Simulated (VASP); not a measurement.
# TmN (F-43m) in VASP: further runs

TmN is run at these levels: PBE; tasks: relaxation of cell and atoms, single point.

Everything below comes from runs of VASP 6.6.1. Logs are shortened: lines on timing, memory, paths and dates and some standing lists are left out, and cuts for length are marked.

## 1. The cell of the first run

Symmetry: F-43m, No. 216, cubic system. Conventional cell: a = 5.039 Å, b = 5.039 Å, c = 5.039 Å, α = 90.00°, β = 90.00°, γ = 90.00°. Within 2.9 Å of Tm (site symmetry -43m) lie 4 N at 2.18 Å. N (site symmetry -43m) has 4 Tm at 2.18 Å within 2.9 Å.

The cell was generated, and may not be a known phase.

## 2. Relaxation of cell and atoms, PBE

Contents of INCAR:

```
SYSTEM = TmN
  ALGO = Normal
  EDIFF = 1E-7
  EDIFFG = -0.04
  ENCUT = 600
  GGA = PE
  GGA_COMPAT = .FALSE.
  IBRION = 2
  ISIF = 3
  ISMEAR = 0
  LASPH = .TRUE.
  LCHARG = .FALSE.
  LMAXMIX = 6
  LREAL = .FALSE.
  LWAVE = .FALSE.
  NELM = 200
  NELMIN = 4
  NSW = 90
  PREC = Accurate
  SIGMA = 0.1
```

Contents of KPOINTS:

```
k-points
0
G
  6 6 6
  0 0 0
```

Contents of POSCAR:

```
TmN
1.0
    0.0000000000      2.5196067500      2.5196067500
    2.5196067500      0.0000000000      2.5196067500
    2.5196067500      2.5196067500      0.0000000000
Tm N
1 1
Direct
    0.7500000000      0.7500000000      0.7500000000
    0.0000000000      0.0000000000      0.0000000000
```

Potentials or basis: VASP PAW PBE potentials, release 64 (Tm_3, N), 4f in core.

Run with:

```
> cat potpaw_PBE.64/Tm_3/POTCAR potpaw_PBE.64/N/POTCAR > POTCAR
> mpirun -np 1 vasp_std > vasp.out
```

OUTCAR:

```text
SYSTEM = TmN
   EDIFF = 1E-7
   EDIFFG = -0.04
   ENCUT = 600
   GGA = PE
   IBRION = 2
   ISIF = 3
   ISMEAR = 0
   LASPH = .TRUE.
   LREAL = .FALSE.
   NELM = 200
   NELMIN = 4
   NSW = 90
   PREC = Accurate

 ion  position               nearest neighbor table
   1  0.750  0.750  0.750-   2 2.18   2 2.18   2 2.18   2 2.18
   2  0.000  0.000  0.000-   1 2.18   1 2.18   1 2.18   1 2.18

  LATTYP: Found a face centered cubic cell.
 ALAT       =     5.0392135000

  Lattice vectors:

 A1 = (   0.0000000000,   2.5196067500,   2.5196067500)
 A2 = (   2.5196067500,   0.0000000000,   2.5196067500)
 A3 = (   2.5196067500,   2.5196067500,   0.0000000000)

Analysis of symmetry for initial positions (statically):
=====================================================================
 Subroutine PRICEL returns:
 Original cell was already a primitive cell.

 Routine SETGRP: Setting up the symmetry group for a
 face centered cubic supercell.

 Subroutine GETGRP returns: Found 24 space group operations
 (whereof 24 operations were pure point group operations)
 out of a pool of 48 trial point group operations.

The static configuration has the point symmetry T_d .

Analysis of symmetry for dynamics (positions and initial velocities):
=====================================================================
 Subroutine PRICEL returns:
 Original cell was already a primitive cell.

 Routine SETGRP: Setting up the symmetry group for a
 face centered cubic supercell.

 Subroutine GETGRP returns: Found 24 space group operations
 (whereof 24 operations were pure point group operations)
 out of a pool of 48 trial point group operations.

The dynamic configuration has the point symmetry T_d .

 Subroutine INISYM returns: Found 24 space group operations
 (whereof 24 operations are pure point group operations),
 and found     1 'primitive' translations

----------------------------------------------------------------------------------------

                                     Primitive cell

  volume of cell :      31.9910

  direct lattice vectors                    reciprocal lattice vectors
     0.000000000  2.519606750  2.519606750    -0.198443666  0.198443666  0.198443666
     2.519606750  0.000000000  2.519606750     0.198443666 -0.198443666  0.198443666
     2.519606750  2.519606750  0.000000000     0.198443666  0.198443666 -0.198443666

  length of vectors
     3.563262038  3.563262038  3.563262038     0.343714512  0.343714512  0.343714512

  position of ions in fractional coordinates (direct lattice)
     0.750000000  0.750000000  0.750000000
     0.000000000  0.000000000  0.000000000

  ion indices of the primitive-cell ions
   primitive index   ion index
                 1           1
                 2           2

----------------------------------------------------------------------------------------

 KPOINTS: k-points

Automatic generation of k-mesh.
 Grid dimensions read from file:
 generate k-points for:    6    6    6

 Generating k-lattice:

  Cartesian coordinates                     Fractional coordinates (reciprocal lattice)
    -0.033073944  0.033073944  0.033073944     0.166666667  0.000000000  0.000000000
     0.033073944 -0.033073944  0.033073944     0.000000000  0.166666667  0.000000000
     0.033073944  0.033073944 -0.033073944     0.000000000  0.000000000  0.166666667

  Length of vectors
     0.057285752  0.057285752  0.057285752

  Shift w.r.t. Gamma in fractional coordinates (k-lattice)
     0.000000000  0.000000000  0.000000000

 Subroutine IBZKPT returns following result:
 ===========================================

 Found     16 irreducible k-points:

 Following reciprocal coordinates:
            Coordinates               Weight
  0.000000  0.000000  0.000000      1.000000
  0.166667  0.000000  0.000000      8.000000
  0.333333  0.000000  0.000000      8.000000
  0.500000  0.000000  0.000000      4.000000
  0.166667  0.166667  0.000000      6.000000
  0.333333  0.166667  0.000000     24.000000
[... 8 lines left out ...]
 -0.333333  0.333333  0.166667     24.000000
 -0.333333  0.500000  0.166667     12.000000
   k-points           NKPTS =     16   k-points in BZ     NKDIM =     16   number of bands    NBANDS=     11
   number of dos      NEDOS =    301   number of ions     NIONS =      2
   total plane-waves  NPLWV =  21952
   dimension x,y,z NGX =    28 NGY =   28 NGZ =   28
   dimension x,y,z NGXF=    56 NGYF=   56 NGZF=   56
   ions per type =               1   1
   NGX,Y,Z   is equivalent  to a cutoff of  13.06, 13.06, 13.06 a.u.
   NGXF,Y,Z  is equivalent  to a cutoff of  26.13, 26.13, 26.13 a.u.
 SYSTEM =  TmN
   PREC   = accura    normal or accurate (medium, high low for compatibility)
   ISTART =      0    job   : 0-new  1-cont  2-samecut
   ICHARG =      2    charge: 1-file 2-atom 10-const
   ISPIN  =      1    spin polarized calculation?
   LNONCOLLINEAR =      F non collinear calculations
   LSORBIT =      F    spin-orbit coupling
   LASPH  =      T    aspherical Exc in radial PAW
   ENCUT  =  600.0 eV  44.10 Ry    6.64 a.u.   7.12  7.12  7.12*2*pi/ulx,y,z
   NELM   =    200;   NELMIN=  4; NELMDL= -5     # of ELM steps
   EDIFF  = 0.1E-06   stopping-criterion for ELM
   LREAL  =      F    real-space projection
   EDIFFG = -.4E-01   stopping-criterion for IOM
   NSW    =     90    number of steps for IOM
   IBRION =      2    ionic relax: 0-MD 1-quasi-New 2-CG
   NFREE  =      1    steps in history (QN), initial steepest desc. (CG)
   ISIF   =      3    stress and relaxation
   ISYM   =      2    0-nonsym 1-usesym 2-fastsym
   POTIM  = 0.5000    time-step for ionic-motion
   TEBEG  =    0.0;   TEEND  =   0.0 temperature during run
   PSTRESS=    0.0 pullay stress
   NELECT =      14.0000    total number of electrons
   NUPDOWN=      -1.0000    fix difference up-down
   EMIN   =  10.00;   EMAX   =-10.00  energy-range for DOS
   EFERMI =   0.00;   METHOD = LEGACY
   ISMEAR =     0;   SIGMA  =   0.10  broadening in eV -4-tet -1-fermi 0-gaus
   EFERMI_NEDOS =   21; number of points for ismear=-14 and -15
   IALGO  =     38    algorithm
   IMIX   =      4    mixing-type and parameters
     AMIX     =   0.40;   BMIX     =  1.00
     AMIX_MAG =   1.60;   BMIX_MAG =  1.00
  volume/ion in A,a.u.               =      16.00       107.94
  Fermi-wavevector in a.u.,A,eV,Ry     =   1.242915  2.348769 21.018791  1.544838
  Thomas-Fermi vector in A             =   2.377249
   LORBIT       =      0    0 simple, 1 ext, 2 COOP (PROOUT), +10 PAW based schemes
   GGA     = PE    functional components
   LHFCALC =     F    Hartree Fock is set to
   AEXX    =    0.0000 exact exchange contribution
   IVDW    =     0    specifies the selected vdW correction
   LEPSILON=     F    determine dielectric tensor
   LRPA    =     F    only Hartree local field effects (RPA)
 conjugate gradient relaxation of ions
 non-spin polarized calculation
 Gauss-broadening in eV      SIGMA  =   0.10
  energy-cutoff  :      600.00
  volume of cell :       31.99
 maximum number of plane-waves:      1090
   NGX = 15   NGY = 15   NGZ = 15

--------------------------------------- Ionic step        1  -------------------------------------------

 number of electron      14.0000000 magnetization

 Free energy of the ion-electron system (eV)
  ---------------------------------------------------
  ext. energy  EPLUGINS =         0.00000000
  ---------------------------------------------------
  free energy    TOTEN  =       -15.81808588 eV

  energy without entropy =      -15.81808588  energy(sigma->0) =      -15.81808588

------------------------ aborting loop because EDIFF is reached ----------------------------------------

  FORCE on cell =-STRESS in cart. coord.  units (eV):
  Direction    XX          YY          ZZ          XY          YZ          ZX
  --------------------------------------------------------------------------------------
  -------------------------------------------------------------------------------------
  Total        2.5008595      2.5008595      2.5008595      0.0000000      0.0000000      0.0000000
  in kB      125.2482288    125.2482288    125.2482288      0.0000000      0.0000000      0.0000000
  external PRESSURE =     125.2482288 kB  Pullay stress =       0.0000000 kB
[... 21 lines left out ...]
  energy  without entropy=      -15.8180858759  energy(sigma->0) =      -15.81808588

--------------------------------------- Ionic step        2  -------------------------------------------

 number of electron      13.9999997 magnetization

 E-fermi :   1.7918     XC(G=0):  -9.8058

 val. band max:        1.3621836835   @ k =  -0.3333   0.5000   0.1667
 cond. band min:       3.0309142883   @ k =   0.0000   0.0000   0.0000
 fundamental gap:      1.6687306048
 Fermi energy:         1.7918010538

 k-point     1 :       0.0000    0.0000    0.0000
  band No.  band energies     occupation
      1     -21.7867      2.00000
      2     -21.7867      2.00000
      3     -21.7867      2.00000
      4     -10.5597      2.00000
      5       0.0456      2.00000
      6       0.0456      2.00000
      7       0.0456      2.00000
      8       3.0309      0.00000
      9       7.0855      0.00000
     10       7.0855      0.00000
     11      10.1366      0.00000
[... 241 lines left out ...]
  energy  without entropy=      -15.8234731369  energy(sigma->0) =      -15.82347314

--------------------------------------- Ionic step        3  -------------------------------------------

 number of electron      14.0000003 magnetization

 Free energy of the ion-electron system (eV)
  ---------------------------------------------------
  ext. energy  EPLUGINS =         0.00000000
  ---------------------------------------------------
  free energy    TOTEN  =       -15.92343253 eV

  energy without entropy =      -15.92343253  energy(sigma->0) =      -15.92343253

 E-fermi :   2.2927     XC(G=0): -10.1942

 val. band max:        1.8212334227   @ k =  -0.3333   0.5000   0.1667
 cond. band min:       3.7330559146   @ k =   0.0000   0.0000   0.0000
 fundamental gap:      1.9118224919
 Fermi energy:         2.2926723957

 k-point     1 :       0.0000    0.0000    0.0000
  band No.  band energies     occupation
      1     -20.9689      2.00000
      2     -20.9689      2.00000
      3     -20.9689      2.00000
      4     -10.3850      2.00000
      5       0.2467      2.00000
      6       0.2467      2.00000
      7       0.2467      2.00000
      8       3.7331      0.00000
      9       7.8341      0.00000
     10       7.8341      0.00000
     11      11.1622      0.00000
[... 237 lines left out ...]
  FREE ENERGIE OF THE ION-ELECTRON SYSTEM (eV)
  ---------------------------------------------------
  free  energy   TOTEN  =       -15.9234325336 eV

  energy  without entropy=      -15.9234325336  energy(sigma->0) =      -15.92343253

 reached required accuracy - stopping structural energy minimisation
```

It took 26 s on 1 thread of Intel Xeon 8259CL, shared host; peak memory 0.17 GiB.

Results:

```yaml
Free_energy: -15.9234 eV
Relaxed_volume: 17.46 Å³/atom
Relaxed_cell: a = 3.669 Å, b = 3.669 Å, c = 3.669 Å, α = 60.00°, β = 60.00°, γ = 60.00°
Space_group_after_relaxing_to_0.1_Å: F-43m (No. 216)
Energy_gained_by_relaxing: 52.7 meV/atom
Ionic_steps: 3
Pressure_after_relaxing: -0.2 GPa
Band_gap_on_the_k_mesh: 1.91 eV (least direct gap 2.33 eV)
```

Step by step:
| step | energy change (eV) | largest force (eV/Å) | pressure (GPa) | volume (Å³) |
| --- | --- | --- | --- | --- |
| 1 | 0.0000 | 0.0000 | 12.52 | 31.99 |
| 2 | -0.0054 | 0.0000 | -9.15 | 38.14 |
| 3 | -0.1053 | 0.0000 | -0.16 | 34.93 |

Final structure:
```
Tm N
1.0
     0.00000    2.59443    2.59443
     2.59443    0.00000    2.59443
     2.59443    2.59443    0.00000
Tm N
1 1
Cartesian
  3.8916 3.8916 3.8916
  0.0000 0.0000 0.0000
```

Levels at points of the mesh, in eV from the valence-band top:
```tsv
k point	band 5	band 6	band 7	band 8	band 9	band 10
(0.00, 0.00, 0.00)	-1.57	-1.57	-1.57	1.91	6.01	6.01
(0.50, 0.00, 0.00)	-1.87	-1.07	-1.07	4.68	6.29	6.29
(0.50, 0.50, 0.00)	-2.91	-0.02	-0.02	2.39	5.42	7.81
```

Caveat: spin-orbit coupling is left out, which moves the levels of the heavy elements; the 4f electrons are frozen in the core, so they carry no moment and show no levels.

## 3. Single point, PBE

This run uses another cell than the first one, of 17.21 Å³/atom.

Contents of INCAR:

```
SYSTEM = TmN
ALGO = Normal
EDIFF = 1E-6
ENCUT = 600
GGA = PE
GGA_COMPAT = .FALSE.
ISIF = 2
ISMEAR = 0
LASPH = .TRUE.
LCHARG = .FALSE.
LMAXMIX = 6
LREAL = .FALSE.
LWAVE = .FALSE.
NBANDS = 14
NELM = 200
PREC = Accurate
SIGMA = 0.02
```

Contents of KPOINTS:

```
k-points
0
G
  10 10 10
  0 0 0
```

Contents of POSCAR:

```
TmN
1.0
    0.0000000000      2.5817255858      2.5817255858
    2.5817255858      0.0000000000      2.5817255858
    2.5817255858      2.5817255858      0.0000000000
Tm N
1 1
Direct
    0.2500000000      0.2500000000      0.2500000000
    0.0000000000      0.0000000000      0.0000000000
```

Potentials or basis: VASP PAW PBE potentials, release 64 (Tm_3, N), 4f in core.

Run with:

```
> cat potpaw_PBE.64/Tm_3/POTCAR potpaw_PBE.64/N/POTCAR > POTCAR
> mpirun -np 1 vasp_std > vasp.out
```

Run time: 33 s. Hardware: 1 thread of Intel Xeon 8259CL, shared host; peak memory 0.19 GiB.

Results (log left out):

* Free energy: -15.9226 eV
* Pressure: 1.7 GPa
* Band gap on the k mesh: 1.95 eV (least direct gap 2.31 eV)

Levels at points of the mesh, in eV from the valence-band top:
| k point | band 4 | band 5 | band 6 | band 7 | band 8 | band 9 | band 10 | band 11 |
| --- | --- | --- | --- | --- | --- | --- | --- | --- |
| (0.00, 0.00, 0.00) | -12.26 | -1.63 | -1.63 | -1.63 | 1.95 | 6.05 | 6.05 | 9.43 |
| (0.50, 0.00, 0.00) | -11.32 | -1.88 | -1.11 | -1.11 | 4.70 | 6.34 | 6.34 | 6.78 |
| (0.50, 0.50, 0.00) | -11.00 | -2.97 | -0.03 | -0.03 | 2.40 | 5.46 | 7.89 | 8.32 |

Caveat: spin-orbit coupling is left out, which moves the levels of the heavy elements; the 4f electrons are frozen in the core, so they carry no moment and show no levels.

(Continued in part 2 of 2.)
